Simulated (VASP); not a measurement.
# SiB3 (Imma) in VASP: single point with PBE

Aim: the single point of SiB3 with PBE.

All numbers are computed with VASP 6.6.1; they aren't measurements. Logs are shortened: lines on timing, memory, paths and dates and some standing lists are left out, and cuts for length are marked.

### 1 The cell of the first run

The structure is orthorhombic, space group Imma (No. 74). Conventional cell: a = 8.361 Å, b = 12.550 Å, c = 6.206 Å, α = 90.00°, β = 90.00°, γ = 90.00°. Si (site symmetry m) has 2 B at 2.03 Å and 3 Si at 2.33 to 2.58 Å within 2.7 Å. Si (site symmetry m) has 2 B at 1.97 to 2.01 Å and 3 Si at 2.40 to 2.58 Å within 2.6 Å. B (site symmetry m) has 5 B at 1.75 to 1.80 Å and 1 Si at 1.97 Å within 2.3 Å. Within 2.3 Å of B (site symmetry 1) lie 5 B at 1.75 to 1.85 Å and 1 Si at 2.03 Å. Within 2.3 Å of B (site symmetry 1) lie 6 B at 1.72 to 1.93 Å. B (site symmetry m) has 5 B at 1.77 to 1.80 Å and 1 Si at 2.01 Å within 2.3 Å.

### 2 Single point, PBE

The input, INCAR:

```
SYSTEM = SiB3
PREC = Accurate
ENCUT = 520
EDIFF = 1E-7
ISMEAR = 0
SIGMA = 0.1
LREAL = Auto
LASPH = .True.
NELM = 100
ALGO = Fast
ISIF = 2
LWAVE = .False.
LCHARG = .False.
GGA = PE
NBANDS = 74
```

The input, KPOINTS:

```
Automatic mesh
0
Gamma
  4 4 4
  0 0 0
```

The input, POSCAR:

```
SiB3
1.0
   -4.1805980000      6.2750330000      3.1031690000
    4.1805980000     -6.2750330000      3.1031690000
    4.1805980000      6.2750330000     -3.1031690000
Si B
8 24
Direct
    0.3139250000      0.3322880000      0.5183630000
    0.6860750000      0.2044380000      0.0183630000
    0.8479450000      0.0025190000      0.8454270000
    0.3139250000      0.7955620000      0.9816370000
    0.6860750000      0.6677120000      0.4816370000
    0.6570920000      0.0025190000      0.6545730000
    0.3429080000      0.9974810000      0.3454270000
    0.1520550000      0.9974810000      0.1545730000
    0.1492890000      0.7237790000      0.4255100000
    0.1153200000      0.3918080000      0.5018530000
    0.6100450000      0.3865330000      0.0018530000
    0.8846800000      0.6081920000      0.4981470000
    0.8507110000      0.2762210000      0.5744900000
    0.8846800000      0.3865330000      0.2764880000
    0.1535980000      0.4802030000      0.3234170000
    0.6567860000      0.8301820000      0.1765830000
    0.3432140000      0.1698180000      0.8234170000
    0.2017300000      0.2762210000      0.9255100000
    0.6100450000      0.6081920000      0.2235120000
    0.8464020000      0.1698180000      0.3266040000
    0.8464020000      0.5197970000      0.6765830000
    0.1153200000      0.6134670000      0.7235120000
    0.3405960000      0.2712990000      0.0692970000
    0.7020020000      0.2712990000      0.4307030000
    0.6567860000      0.4802030000      0.8266040000
    0.3899550000      0.6134670000      0.9981470000
    0.1535980000      0.8301820000      0.6733960000
    0.6594040000      0.7287010000      0.9307030000
    0.2979980000      0.7287010000      0.5692970000
    0.3899550000      0.3918080000      0.7764880000
    0.7982700000      0.7237790000      0.0744900000
    0.3432140000      0.5197970000      0.1733960000
```

Potentials or basis: VASP PAW PBE potentials, release 64 (Si, B).

On the command line:

```console
$ cat potpaw_PBE.64/Si/POTCAR potpaw_PBE.64/B/POTCAR > POTCAR
$ mpirun -np 1 vasp_std > vasp.out
```

OUTCAR:

```text
SYSTEM = SiB3
   PREC = Accurate
   ENCUT = 520
   EDIFF = 1E-7
   ISMEAR = 0
   LREAL = Auto
   LASPH = .True.
   NELM = 100
   ISIF = 2
   GGA = PE

 ion  position               nearest neighbor table
   1  0.314  0.332  0.518-  10 2.03  30 2.03   5 2.33   7 2.58   8 2.58
   2  0.686  0.204  0.018-  11 2.03  14 2.03   4 2.33   3 2.58   6 2.58
   3  0.848  0.003  0.845-  18 1.97  28 2.01   6 2.40   2 2.58   5 2.58
   4  0.314  0.796  0.982-  22 2.03  26 2.03   2 2.33   8 2.58   7 2.58
   5  0.686  0.668  0.482-  12 2.03  19 2.03   1 2.33   6 2.58   3 2.58
   6  0.657  0.003  0.655-  13 1.97  29 2.01   3 2.40   2 2.58   5 2.58
   7  0.343  0.997  0.345-   9 1.97  24 2.01   8 2.40   4 2.58   1 2.58
   8  0.152  0.997  0.155-  31 1.97  23 2.01   7 2.40   4 2.58   1 2.58
   9  0.149  0.724  0.426-  12 1.75  14 1.75  15 1.78  27 1.78  29 1.80   7 1.97
  10  0.115  0.392  0.502-  13 1.75  29 1.77  20 1.79  15 1.80  22 1.85   1 2.03
  11  0.610  0.387  0.002-  31 1.75  23 1.77  25 1.79  17 1.80  19 1.85   2 2.03
  12  0.885  0.608  0.498-   9 1.75  24 1.77  27 1.79  21 1.80  14 1.85   5 2.03
  13  0.851  0.276  0.574-  10 1.75  22 1.75  21 1.78  20 1.78  24 1.80   6 1.97
  14  0.885  0.387  0.276-   9 1.75  24 1.77  15 1.79  20 1.80  12 1.85   2 2.03
[... 16 lines left out ...]
  31  0.798  0.724  0.074-  11 1.75  19 1.75  25 1.78  16 1.78  28 1.80   8 1.97
  32  0.343  0.520  0.173-  15 1.72  23 1.77  18 1.78  26 1.79  19 1.80  16 1.93

  LATTYP: Found a body centered orthorhombic cell.
 ALAT       =     6.2063380000
 B/A-ratio  =     1.3472028111
 C/A-ratio  =     2.0221370476

  Lattice vectors:

 A1 = (   4.1805980000,  -6.2750330000,   3.1031690000)
 A2 = (  -4.1805980000,  -6.2750330000,  -3.1031690000)
 A3 = (   4.1805980000,   6.2750330000,  -3.1031690000)

Analysis of symmetry for initial positions (statically):
=====================================================================
 Subroutine PRICEL returns:
 Original cell was already a primitive cell.

 Routine SETGRP: Setting up the symmetry group for a
 body centered orthorhombic supercell.

 Subroutine GETGRP returns: Found  8 space group operations
 (whereof  4 operations were pure point group operations)
 out of a pool of  8 trial point group operations.

The static configuration has the point symmetry C_2h.
 The point group associated with its full space group is D_2h.

Analysis of symmetry for dynamics (positions and initial velocities):
=====================================================================
 Subroutine PRICEL returns:
 Original cell was already a primitive cell.

 Routine SETGRP: Setting up the symmetry group for a
 body centered orthorhombic supercell.

 Subroutine GETGRP returns: Found  8 space group operations
 (whereof  4 operations were pure point group operations)
 out of a pool of  8 trial point group operations.

The dynamic configuration has the point symmetry C_2h.
 The point group associated with its full space group is D_2h.

 Subroutine INISYM returns: Found  8 space group operations
 (whereof  4 operations are pure point group operations),
 and found     1 'primitive' translations

----------------------------------------------------------------------------------------

                                     Primitive cell

  volume of cell :     325.6266

  direct lattice vectors                    reciprocal lattice vectors
    -4.180598000  6.275033000  3.103169000     0.000000000  0.079680856  0.161125611
     4.180598000 -6.275033000  3.103169000     0.119600115  0.000000000  0.161125611
     4.180598000  6.275033000 -3.103169000     0.119600115  0.079680856  0.000000000

  length of vectors
     8.153716737  8.153716737  8.153716737     0.179751220  0.200663026  0.143712304

  position of ions in fractional coordinates (direct lattice)
     0.313925000  0.332288000  0.518363000
     0.686075000  0.204438000  0.018363000
     0.847945000  0.002519000  0.845427000
     0.313925000  0.795562000  0.981637000
     0.686075000  0.667712000  0.481637000
     0.657092000  0.002519000  0.654573000
[... 24 lines left out ...]
     0.798270000  0.723779000  0.074490000
     0.343214000  0.519797000  0.173396000

  ion indices of the primitive-cell ions
   primitive index   ion index
                 1           1
                 2           2
                 3           3
                 4           4
                 5           5
                 6           6
[... 24 lines left out ...]
                31          31
                32          32

----------------------------------------------------------------------------------------

 KPOINTS: Automatic mesh

Automatic generation of k-mesh.
 Grid dimensions read from file:
 generate k-points for:    4    4    4

 Generating k-lattice:

  Cartesian coordinates                     Fractional coordinates (reciprocal lattice)
     0.000000000  0.019920214  0.040281403     0.250000000  0.000000000  0.000000000
     0.029900029  0.000000000  0.040281403     0.000000000  0.250000000  0.000000000
     0.029900029  0.019920214  0.000000000     0.000000000  0.000000000  0.250000000

  Length of vectors
     0.044937805  0.050165756  0.035928076

  Shift w.r.t. Gamma in fractional coordinates (k-lattice)
     0.000000000  0.000000000  0.000000000

 Subroutine IBZKPT returns following result:
 ===========================================

 Found     18 irreducible k-points:

 Following reciprocal coordinates:
            Coordinates               Weight
  0.000000  0.000000  0.000000      1.000000
  0.250000  0.000000 -0.000000      4.000000
  0.500000  0.000000 -0.000000      2.000000
  0.000000  0.250000  0.000000      4.000000
  0.250000  0.250000  0.000000      8.000000
  0.500000  0.250000  0.000000      8.000000
[... 10 lines left out ...]
 -0.250000 -0.250000  0.250000      2.000000
  0.500000  0.500000  0.500000      1.000000
   k-points           NKPTS =     18   k-points in BZ     NKDIM =     18   number of bands    NBANDS=     74
   number of dos      NEDOS =    301   number of ions     NIONS =     32
   total plane-waves  NPLWV = 262144
   dimension x,y,z NGX =    64 NGY =   64 NGZ =   64
   dimension x,y,z NGXF=   128 NGYF=  128 NGZF=  128
   ions per type =               8  24
   NGX,Y,Z   is equivalent  to a cutoff of  13.05, 13.05, 13.05 a.u.
   NGXF,Y,Z  is equivalent  to a cutoff of  26.10, 26.10, 26.10 a.u.
 SYSTEM =  SiB3
   PREC   = accura    normal or accurate (medium, high low for compatibility)
   ISTART =      0    job   : 0-new  1-cont  2-samecut
   ICHARG =      2    charge: 1-file 2-atom 10-const
   ISPIN  =      1    spin polarized calculation?
   LNONCOLLINEAR =      F non collinear calculations
   LSORBIT =      F    spin-orbit coupling
   LASPH  =      T    aspherical Exc in radial PAW
   ENCUT  =  520.0 eV  38.22 Ry    6.18 a.u.  15.16 15.16 15.16*2*pi/ulx,y,z
   NELM   =    100;   NELMIN=  2; NELMDL= -5     # of ELM steps
   EDIFF  = 0.1E-06   stopping-criterion for ELM
   LREAL  =      T    real-space projection
   EDIFFG = 0.1E-05   stopping-criterion for IOM
   NSW    =      0    number of steps for IOM
   IBRION =     -1    ionic relax: 0-MD 1-quasi-New 2-CG
   NFREE  =      0    steps in history (QN), initial steepest desc. (CG)
   ISIF   =      2    stress and relaxation
   ISYM   =      2    0-nonsym 1-usesym 2-fastsym
   POTIM  = 0.5000    time-step for ionic-motion
   TEBEG  =    0.0;   TEEND  =   0.0 temperature during run
   PSTRESS=    0.0 pullay stress
   NELECT =     104.0000    total number of electrons
   NUPDOWN=      -1.0000    fix difference up-down
   EMIN   =  10.00;   EMAX   =-10.00  energy-range for DOS
   EFERMI =   0.00;   METHOD = LEGACY
   ISMEAR =     0;   SIGMA  =   0.10  broadening in eV -4-tet -1-fermi 0-gaus
   EFERMI_NEDOS =   21; number of points for ismear=-14 and -15
   IALGO  =     68    algorithm
   IMIX   =      4    mixing-type and parameters
     AMIX     =   0.40;   BMIX     =  1.00
     AMIX_MAG =   1.60;   BMIX_MAG =  1.00
  volume/ion in A,a.u.               =      10.18        68.67
  Fermi-wavevector in a.u.,A,eV,Ry     =   1.119041  2.114681 17.037933  1.252253
  Thomas-Fermi vector in A             =   2.255677
   LORBIT       =      0    0 simple, 1 ext, 2 COOP (PROOUT), +10 PAW based schemes
   GGA     = PE    functional components
   LHFCALC =     F    Hartree Fock is set to
   AEXX    =    0.0000 exact exchange contribution
   IVDW    =     0    specifies the selected vdW correction
   LEPSILON=     F    determine dielectric tensor
   LRPA    =     F    only Hartree local field effects (RPA)
 non-spin polarized calculation
 RMM-DIIS sequential band-by-band and
 Gauss-broadening in eV      SIGMA  =   0.10
  energy-cutoff  :      520.00
  volume of cell :      325.63
 maximum number of plane-waves:      8804
 NGX is ok and might be reduce to    64
   NGX = 31   NGY = 31   NGZ = 31

 number of electron     104.0000000 magnetization

 Free energy of the ion-electron system (eV)
  ---------------------------------------------------
  ext. energy  EPLUGINS =         0.00000000
  ---------------------------------------------------
  free energy    TOTEN  =      -205.59904183 eV

  energy without entropy =     -205.59904183  energy(sigma->0) =     -205.59904183

 E-fermi :   5.7191     XC(G=0): -10.6941

 val. band max:        5.2649066205   @ k =   0.0000   0.0000   0.0000
 cond. band min:       6.6739546217   @ k =   0.2500  -0.2500   0.2500
 fundamental gap:      1.4090480012
 Fermi energy:         5.7190755396

 k-point     1 :       0.0000    0.0000    0.0000
  band No.  band energies     occupation
      1      -9.3168      2.00000
      2      -8.8310      2.00000
      3      -5.7718      2.00000
      4      -5.5423      2.00000
      5      -5.5406      2.00000
      6      -5.4721      2.00000
[... 56 lines left out ...]
     63      10.1513      0.00000
     64      10.3772      0.00000

 k-point     2 :       0.2500    0.0000   -0.0000
  band No.  band energies     occupation
      1      -9.2166      2.00000
      2      -8.8652      2.00000
      3      -5.9636      2.00000
      4      -5.7516      2.00000
      5      -5.6763      2.00000
      6      -5.4609      2.00000
[... 56 lines left out ...]
     63      10.1331      0.00000
     64      10.1891      0.00000

 k-point     3 :       0.5000    0.0000   -0.0000
  band No.  band energies     occupation
      1      -9.0126      2.00000
      2      -8.9996      2.00000
      3      -6.2058      2.00000
      4      -5.9613      2.00000
      5      -5.5717      2.00000
      6      -5.4684      2.00000
[... 994 lines left out ...]
     63       9.7058      0.00000
     64      10.0482      0.00000

 k-point    18 :       0.5000    0.5000    0.5000
  band No.  band energies     occupation
      1      -9.2146      2.00000
      2      -8.8813      2.00000
      3      -6.6365      2.00000
      4      -6.0142      2.00000
      5      -5.5414      2.00000
      6      -5.0516      2.00000
[... 56 lines left out ...]
     63       9.4293      0.00000
     64       9.4356      0.00000
 [bands above 64 left out]

------------------------ aborting loop because EDIFF is reached ----------------------------------------

  FORCE on cell =-STRESS in cart. coord.  units (eV):
  Direction    XX          YY          ZZ          XY          YZ          ZX
  --------------------------------------------------------------------------------------
  -------------------------------------------------------------------------------------
  Total        1.6969945      2.3812544      2.7052619      0.0000000      0.0000000      0.0000000
  in kB        8.3497058     11.7164633     13.3106741      0.0000000      0.0000000      0.0000000
  external PRESSURE =      11.1256144 kB  Pullay stress =       0.0000000 kB

 VOLUME and BASIS-vectors are now :
 -----------------------------------------------------------------------------
  energy-cutoff  :      520.00
  volume of cell :      325.63
      direct lattice vectors                 reciprocal lattice vectors
    -4.180598000  6.275033000  3.103169000     0.000000000  0.079680856  0.161125611
     4.180598000 -6.275033000  3.103169000     0.119600115  0.000000000  0.161125611
     4.180598000  6.275033000 -3.103169000     0.119600115  0.079680856  0.000000000

 POSITION                                       TOTAL-FORCE (eV/Angst)
 -----------------------------------------------------------------------------------
      2.24384      3.13752      0.39674         0.040339      0.000000     -0.056478
     -1.93676      3.13752      2.70643         0.040339      0.000000      0.056478
      0.00000     10.61016      0.01563        -0.000000      0.024344     -0.030602
      6.11736      3.13752      0.39674        -0.040339      0.000000     -0.056478
      1.93676      3.13752      2.70643        -0.040339     -0.000000      0.056478
      0.00000      8.21493      0.01563        -0.000000     -0.024344     -0.030602
[... 24 lines left out ...]
     -0.00000      0.93486      4.49202         0.000000     -0.050807     -0.067516
      1.46312     -0.02000      2.13999         0.029826     -0.000031     -0.000786
 -----------------------------------------------------------------------------------
    total drift:                               -0.005090      0.003394      0.000941

  FREE ENERGIE OF THE ION-ELECTRON SYSTEM (eV)
  ---------------------------------------------------
  free  energy   TOTEN  =      -205.5990418294 eV

  energy  without entropy=     -205.5990418294  energy(sigma->0) =     -205.59904183
```

Run time: 14 min. Hardware: 1 thread of AMD EPYC 9R14 (Zen 4), shared host; peak memory 0.68 GiB.

Results:

```
Free energy            : -205.5990 eV
Pressure               : 1.1 GPa
Largest force          : 0.084 eV/Å
Band gap on the k mesh : 1.41 eV (least direct gap 1.45 eV)
```

Forces on the atoms (eV/Å):
```
Si   0.040  0.000 -0.056
Si   0.040  0.000  0.056
Si   0.000  0.024 -0.031
Si  -0.040  0.000 -0.056
Si  -0.040  0.000  0.056
Si   0.000 -0.024 -0.031
Si   0.000  0.024  0.031
Si   0.000 -0.024  0.031
B    0.000  0.051 -0.068
B    0.020 -0.030  0.000
B    0.020 -0.030  0.000
B   -0.020  0.030  0.000
B    0.000 -0.051  0.068
B    0.020  0.030  0.000
B   -0.030  0.000  0.001
B    0.030  0.000  0.001
B   -0.030  0.000 -0.001
B    0.000  0.051  0.068
B   -0.020 -0.030  0.000
B   -0.030  0.000 -0.001
B    0.030  0.000 -0.001
B   -0.020 -0.030  0.000
B    0.000 -0.029  0.047
B    0.000  0.029  0.047
B   -0.030  0.000  0.001
B   -0.020  0.030  0.000
B    0.030  0.000  0.001
B    0.000  0.029 -0.047
B    0.000 -0.029 -0.047
B    0.020  0.030  0.000
B    0.000 -0.051 -0.068
B    0.030  0.000 -0.001
```

Levels at points of the mesh, in eV from the valence-band top:
```csv
k point,band 49,band 50,band 51,band 52,band 53,band 54,band 55,band 56
"(0.00, 0.00, 0.00)",-0.62,-0.36,-0.27,0.00,1.58,2.23,2.44,2.83
"(0.50, 0.00, 0.00)",-0.86,-0.79,-0.69,-0.57,2.13,2.15,2.35,2.76
"(0.00, 0.50, 0.00)",-0.45,-0.44,-0.25,-0.18,2.17,2.26,2.42,2.57
"(0.50, 0.50, 0.00)",-0.86,-0.86,-0.40,-0.40,1.84,1.84,2.76,2.76
"(0.50, 0.50, 0.50)",-0.62,-0.55,-0.23,-0.10,2.18,2.18,2.18,2.41
```
